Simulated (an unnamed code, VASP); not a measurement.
# Cross-check of Na28F27 (start site: Na_i (8-fold void)) between VASP and the unnamed code, part 2 of 2

One calculation is typed for both programs; each brings its own data sets. How far apart do they land? Of the first pair: The structure shown is the start of the unnamed-code relaxation below; VASP solves that cell, so the two are compared at the walk's first step.

VASP 6.6.1 and the unnamed code.

So far: The starting structure; the unnamed code: relaxation, HSE06.

### 3. VASP: single point, HSE06, start cell, pair 1

Level of this step: HSE06; plane waves and PAW (Na_pv, F) (VASP).

The same cell, functional and mesh now go to VASP, with its own data sets.

Lines of VASP's logs that name or quote its potential files are left out.

The run reads the wave functions of an earlier VASP run, which isn't shown here.

INCAR reads:

```
SYSTEM = Na28F27
PREC = Accurate
ENCUT = 520
EDIFF = 1E-06
NELM = 100
ISMEAR = 0
SIGMA = 0.01
LREAL = Auto
ALGO = Normal
LHFCALC = .TRUE.
AEXX = 0.25
GGA = PE
HFSCREEN = 0.208
LASPH = .TRUE.
NELECT = 384
NBANDS = 230
PRECFOCK = Fast
LORBIT = 11
LWAVE = .FALSE.
LCHARG = .FALSE.
ISIF = 2
```

POSCAR reads:

```
Na28F27
1.0
    0.0000000000      6.9412436118      6.9412436118
    6.9412436118      0.0000000000      6.9412436118
    6.9412436118      6.9412436118      0.0000000000
Na F
28 27
Direct
    0.9968305391      0.9969746055      0.0012965976
    0.9966144395      0.9970466387      0.3379077484
    0.9994237344      0.9997118672      0.6668833798
    0.9511614894      0.3490728946      0.0158473043
    0.9967585059      0.3340179555      0.3379077484
    0.9968305391      0.3342340551      0.6640020518
    0.9968305391      0.6706291063      0.0012965976
    0.9961822403      0.6673876122      0.3345942211
    0.9967585059      0.6707011395      0.6640740850
    0.3486406954      0.9520258878      0.0158473043
    0.3339459223      0.9968305391      0.3379797816
    0.3338738891      0.9970466387      0.6642181514
    0.3492889942      0.3490008614      0.0164956032
    0.3315688267      0.3317128931      0.3350264203
    0.3487127286      0.3487127286      0.6192694336
    0.3315688267      0.6676757450      0.9989195020
    0.3315688267      0.6675316786      0.3347382875
    0.3338018559      0.6707731727      0.6641461182
    0.6704130067      0.9969025723      0.0013686308
    0.6672435458      0.9963263067      0.3347382875
    0.6704130067      0.9969025723      0.6642181514
    0.6673155790      0.3317849263      0.9989915352
    0.6673155790      0.3317849263      0.3348103207
    0.6704130067      0.3341620219      0.6640740850
    0.6672435458      0.6676757450      0.9989195020
    0.6672435458      0.6673876122      0.3345942211
    0.6671715126      0.6674596454      0.6634257861
    0.2491628441      0.2503153753      0.9177750208
    0.1645238323      0.1643797659      0.1724474845
    0.1667568616      0.1669009280      0.4998383855
    0.1646678987      0.1651000979      0.8324156770
    0.1640916331      0.5019273483      0.1694220900
    0.1641636663      0.5019993815      0.4973892566
    0.1643077327      0.5050247760      0.8317673781
    0.1639475667      0.8302546809      0.1692780236
    0.1666848284      0.8324156770      0.4996222859
    0.1667568616      0.8324877102      0.8342165070
    0.5020714147      0.1640916331      0.1695661564
    0.5020714147      0.1640916331      0.4974612898
    0.5040163111      0.1648839983      0.8321995773
    0.4994782195      0.4996222859      0.1668288948
    0.5018553151      0.5021434479      0.4973892566
    0.5019273483      0.5022154811      0.8312631457
    0.5018553151      0.8303267141      0.1692059904
    0.4998383855      0.8329199094      0.5001265183
    0.5019273483      0.8301106145      0.8314072121
    0.8299665481      0.1642356995      0.1692780236
    0.8320555109      0.1669009280      0.4998383855
    0.8321995773      0.1670449944      0.8342165070
    0.8301826477      0.5019993815      0.1692059904
    0.8327038098      0.5000544851      0.4999104187
    0.8297504485      0.5022875143      0.8311911125
    0.8327038098      0.8328478762      0.1672610940
    0.8327038098      0.8328478762      0.5000544851
    0.8319834777      0.8324156770      0.8342885402
```

KPOINTS reads:

```
Automatic mesh
0
Gamma
1 1 1
0 0 0
```

The projector-augmented-wave data sets are Na_pv and F (PBE family, release 64).

Started as:

```bash
export OMP_NUM_THREADS=3
mpirun -np 1 vasp_gam
```

Numbers of over 12 decimals in the logs are rounded to 6 here.

The log of the run:

```text
[banner, memory and clock lines left out]
running    1 mpi-ranks, on    1 nodes
[...]
Offloading initialized ...    1 GPUs detected
[...]
LDA part: xc-table for (Slater+PW92), standard interpolation
 found WAVECAR, reading the header
 POSCAR, INCAR and KPOINTS ok, starting setup
[...]
reading WAVECAR
 the WAVECAR file was read successfully
 initial charge from wavefunction
 entering main loop
       N       E                     dE             d eps       ncg     rms          rms(c)
DAV:   1    -0.280725213928E+03   -0.28073E+03   -0.54548E+00   512   0.756E+00    0.180E+00
DAV:   2    -0.280724579236E+03    0.63469E-03   -0.32497E-01   512   0.228E+00    0.115E+00
DAV:   3    -0.280692261634E+03    0.32318E-01   -0.10911E-01   536   0.103E+00    0.686E-01
DAV:   4    -0.280691151413E+03    0.11102E-02   -0.16403E-02   560   0.470E-01    0.483E-01
[...]
DAV:   8    -0.280688956976E+03    0.37745E-04   -0.53357E-05   584   0.341E-02    0.487E-02
DAV:   9    -0.280688951297E+03    0.56790E-05   -0.30448E-05   520   0.218E-02    0.300E-02
DAV:  10    -0.280688951251E+03    0.45948E-07   -0.81911E-06   504   0.137E-02
   1 F= -.28068895E+03 E0= -.28068895E+03  d E =-.868969E-21
```

Hardware: 1 × NVIDIA H100 80GB HBM3 (shared with other runs) with 1 MPI rank × 3 threads of AMD EPYC 7R13 (Zen 3), shared host.

Parts of OUTCAR (step 3):

```text
  Total        4.3002191      4.3606784      4.3512734      0.0117095      0.0149429      0.0089680
  in kB       10.3005237     10.4453449     10.4228165      0.0280483      0.0357936      0.0214816
  external PRESSURE =      10.3895617 kB  Pullay stress =       0.0000000 kB

 POSITION                                       TOTAL-FORCE (eV/Angst)
 -----------------------------------------------------------------------------------
      6.92924      6.92824     13.83949         0.000673     -0.003121     -0.004979
      9.26624      9.26324     13.83849        -0.000420      0.005189     -0.001940
     11.56824     11.56624     13.87649         0.000359      0.001419     -0.001792
      2.53300      6.71224      9.02524        -0.006104      0.010748      0.011325
      4.66400      9.26424      9.23724         0.002529      0.002999     -0.002507
      6.92900     11.52824      9.23924         0.000732     -0.001317     -0.006105
      4.66400      6.92824     11.57424         0.005378     -0.004128      0.001096
      6.95500      9.23724     11.54724         0.001439      0.000371      0.001842
      9.26500     11.52824     11.57424         0.004144     -0.003744      0.002307
      6.71824      2.53000      9.02824         0.010339     -0.002893      0.006200
      9.26524      4.66400      9.23724         0.002781      0.002608     -0.002032
     11.53124      6.92800      9.23824        -0.002887      0.000188     -0.002039
      2.53700      2.53900      4.84700        -0.010546     -0.010126     -0.008984
      4.62800      4.62700      4.60400        -0.003106     -0.000546     -0.003795
[...]
-----------------------------------------------------------------------------------
    total drift:                                0.000423     -0.002528     -0.015894

  FREE ENERGIE OF THE ION-ELECTRON SYSTEM (eV)
  ---------------------------------------------------
  free  energy   TOTEN  =      -280.6889512507 eV

  energy  without entropy=     -280.6889512507  energy(sigma->0) =     -280.68895125

[... 3 further parts left out ...]
[key lines of the parts left out:]
E-fermi :  -3.4757
```

The run ends at a pressure of 1.04 GPa, with forces up to 0.037 eV/Å.

### 4. Differences

Known differences besides the potentials themselves: exact exchange at q = 0 is treated differently, which shows on coarse meshes; VASP keeps PBE cores, the unnamed code makes them for the functional; fixed occupations in the unnamed code, narrow Gaussian smearing in VASP; the cutoff is 420 eV in the unnamed code and 520 eV in VASP (PREC = Accurate, projectors in real space); VASP takes a coarser grid for exact exchange (PRECFOCK = Fast). Total energies have different zeros and are not compared.

The largest component of a force difference here is 25 meV/Å. The cell carries a charge of +1 e against a uniform background, so its pressure also hangs on how the neutralising background is counted, and in a defect's cell a gap may be the spacing between its levels.

### 5. The unnamed code: relaxation, HSE06

This run makes the geometry at which the two programs are then compared.

The structure compared here is the end of the unnamed-code relaxation.

This is the run of step 2 again, met here at its other cell.

### 6. VASP: single point, HSE06, relaxed atoms in a fixed cell, pair 2

The same cell, functional and mesh now go to VASP, with its own data sets.

The run reads the wave functions of an earlier VASP run, which isn't shown here.

INCAR is that of step 3.

POSCAR reads:

```
Na28F27
1.0
    0.0000000000      6.9412436100      6.9412436100
    6.9412436100      0.0000000000      6.9412436100
    6.9412436100      6.9412436100      0.0000000000
Na F
28 27
Direct
    0.9967700000      0.9970200000      0.0013200000
    0.9966900000      0.9969900000      0.3379000000
    0.9994000000      0.9996700000      0.6668900000
    0.9511300000      0.3490900000      0.0158500000
    0.9967200000      0.3340200000      0.3379400000
    0.9968100000      0.3341900000      0.6640800000
    0.9967800000      0.6706500000      0.0013000000
    0.9961500000      0.6674300000      0.3346200000
    0.9967400000      0.6707400000      0.6640600000
    0.3486200000      0.9519900000      0.0159200000
    0.3339300000      0.9968300000      0.3379600000
    0.3339200000      0.9970400000      0.6642200000
    0.3493100000      0.3490100000      0.0165000000
    0.3315700000      0.3317300000      0.3349700000
    0.3487800000      0.3487100000      0.6192100000
    0.3315800000      0.6676700000      0.9989700000
    0.3315100000      0.6675800000      0.3347600000
    0.3338200000      0.6707400000      0.6641200000
    0.6704200000      0.9969400000      0.0013200000
    0.6672600000      0.9963200000      0.3347000000
    0.6703500000      0.9968900000      0.6642700000
    0.6673900000      0.3317700000      0.9989700000
    0.6673000000      0.3317800000      0.3347900000
    0.6703500000      0.3341700000      0.6641100000
    0.6672500000      0.6676300000      0.9989800000
    0.6672400000      0.6674300000      0.3345500000
    0.6671800000      0.6674700000      0.6634600000
    0.2491200000      0.2503600000      0.9177600000
    0.1644900000      0.1643900000      0.1724300000
    0.1667800000      0.1668800000      0.4998500000
    0.1647000000      0.1651000000      0.8324100000
    0.1640600000      0.5019700000      0.1694400000
    0.1641400000      0.5019900000      0.4974500000
    0.1643000000      0.5050400000      0.8317800000
    0.1639900000      0.8302000000      0.1692800000
    0.1667000000      0.8323700000      0.4996100000
    0.1667400000      0.8325300000      0.8342300000
    0.5021100000      0.1640600000      0.1695400000
    0.5020300000      0.1641500000      0.4974600000
    0.5040000000      0.1649300000      0.8321600000
    0.4994900000      0.4995900000      0.1668200000
    0.5018900000      0.5021100000      0.4973600000
    0.5018900000      0.5022100000      0.8313200000
    0.5018300000      0.8303000000      0.1691800000
    0.4998600000      0.8328700000      0.5001200000
    0.5018600000      0.8301500000      0.8314100000
    0.8299000000      0.1642400000      0.1693300000
    0.8320000000      0.1668800000      0.4998700000
    0.8321600000      0.1670400000      0.8342100000
    0.8301700000      0.5019600000      0.1691900000
    0.8326700000      0.5000300000      0.5000000000
    0.8298200000      0.5022500000      0.8311900000
    0.8327000000      0.8328700000      0.1672700000
    0.8327000000      0.8328000000      0.5000700000
    0.8320400000      0.8324200000      0.8342300000
```

KPOINTS is that of step 3.

The log of the run:

```text
[... set-up lines as in an earlier step ...]
 entering main loop
       N       E                     dE             d eps       ncg     rms          rms(c)
DAV:   1    -0.280725460352E+03   -0.28073E+03   -0.54539E+00   512   0.756E+00    0.180E+00
DAV:   2    -0.280724545396E+03    0.91496E-03   -0.32305E-01   512   0.228E+00    0.115E+00
DAV:   3    -0.280692232473E+03    0.32313E-01   -0.10923E-01   536   0.103E+00    0.686E-01
DAV:   4    -0.280691128226E+03    0.11042E-02   -0.16428E-02   560   0.471E-01    0.483E-01
[...]
DAV:   8    -0.280688932123E+03    0.37858E-04   -0.53404E-05   584   0.341E-02    0.487E-02
DAV:   9    -0.280688926453E+03    0.56700E-05   -0.30652E-05   520   0.218E-02    0.300E-02
DAV:  10    -0.280688926388E+03    0.65807E-07   -0.80713E-06   504   0.137E-02
   1 F= -.28068893E+03 E0= -.28068893E+03  d E =-.242542E-21
```

OUTCAR, selected parts (step 6):

```text
  Total        4.3109327      4.3675765      4.3625716      0.0145429      0.0149515      0.0116662
  in kB       10.3261866     10.4618684     10.4498798      0.0348352      0.0358141      0.0279446
  external PRESSURE =      10.4126449 kB  Pullay stress =       0.0000000 kB

 POSITION                                       TOTAL-FORCE (eV/Angst)
 -----------------------------------------------------------------------------------
      6.92972      6.92799     13.83938        -0.001691     -0.002000     -0.003858
      9.26580      9.26371     13.83862         0.001990      0.002764     -0.003462
     11.56800     11.56612     13.87603         0.001089      0.001989      0.000579
      2.53314      6.71204      9.02514        -0.007939      0.013606      0.010936
      4.66424      9.26420      9.23699         0.003022      0.003433     -0.002528
      6.92924     11.52864      9.23880        -0.001211     -0.002054     -0.004136
      4.66417      6.92792     11.57404         0.004511     -0.002212      0.002938
      6.95547      9.23720     11.54731        -0.000455      0.001577      0.000191
      9.26517     11.52802     11.57438         0.002680     -0.002080      0.001175
      6.71850      2.53036      9.02785         0.010135     -0.007345      0.008572
      9.26510      4.66375      9.23713         0.003784      0.003888     -0.001490
     11.53121      6.92833      9.23852        -0.002728     -0.001500     -0.003345
      2.53709      2.53918      4.84721        -0.009714     -0.011495     -0.010735
      4.62773      4.62662      4.60413        -0.001153      0.000793     -0.004795
[...]
-----------------------------------------------------------------------------------
    total drift:                                0.000234     -0.000545     -0.016231

  FREE ENERGIE OF THE ION-ELECTRON SYSTEM (eV)
  ---------------------------------------------------
  free  energy   TOTEN  =      -280.6889263876 eV

  energy  without entropy=     -280.6889263876  energy(sigma->0) =     -280.68892639

[... 1 part as in an earlier step ...]

[... 2 further parts left out ...]
[key lines of the parts left out:]
E-fermi :  -3.4749
```

The run ends at a pressure of 1.04 GPa, with forces up to 0.039 eV/Å.

### 7. Differences

The two programs side by side:

```
              quantity  unnamed  VASP  difference
gap on the k mesh (eV)   8.395  8.368      +0.027
```

A gap on the mesh is an upper bound, since the band edges may lie between its points. The cell carries a charge of +1 e against a uniform background, so its pressure also hangs on how the neutralising background is counted, and in a defect's cell a gap may be the spacing between its levels.

### 8. Outcome

| Item | Value |
| --- | --- |
| r.m.s. force difference (single point, HSE06, start cell, pair 1) | 8.7 meV/Å |
| difference in gap on the k mesh (single point, HSE06, relaxed atoms in a fixed cell, pair 2) | 0.027 eV |

The r.m.s. force difference is 8.7 meV/Å (single point, HSE06, start cell, pair 1), within the 12 meV/Å picked in this series as the mark of a large difference. The data sets hold unlike numbers of valence electrons (440 in the unnamed code and 384 in VASP), so part of the differences may come from the potentials. How closely two codes agree says nothing of how well the functional describes the real material.

[Lines on the potential files, build, host, timing and source positions are cut from VASP's logs without a mark.]

[Logs are printed without paths, hosts, clocks, repeated set-up lines and the standing remarks that a program may print on its own settings, such as how far it seeks lower states.]

[Hosts, paths, dates, database ids (printed as entryN), source tags and the programs' standing remarks are cut or masked in the printed files.]

[VASP runs that did not converge can be left out without a line of their own.]
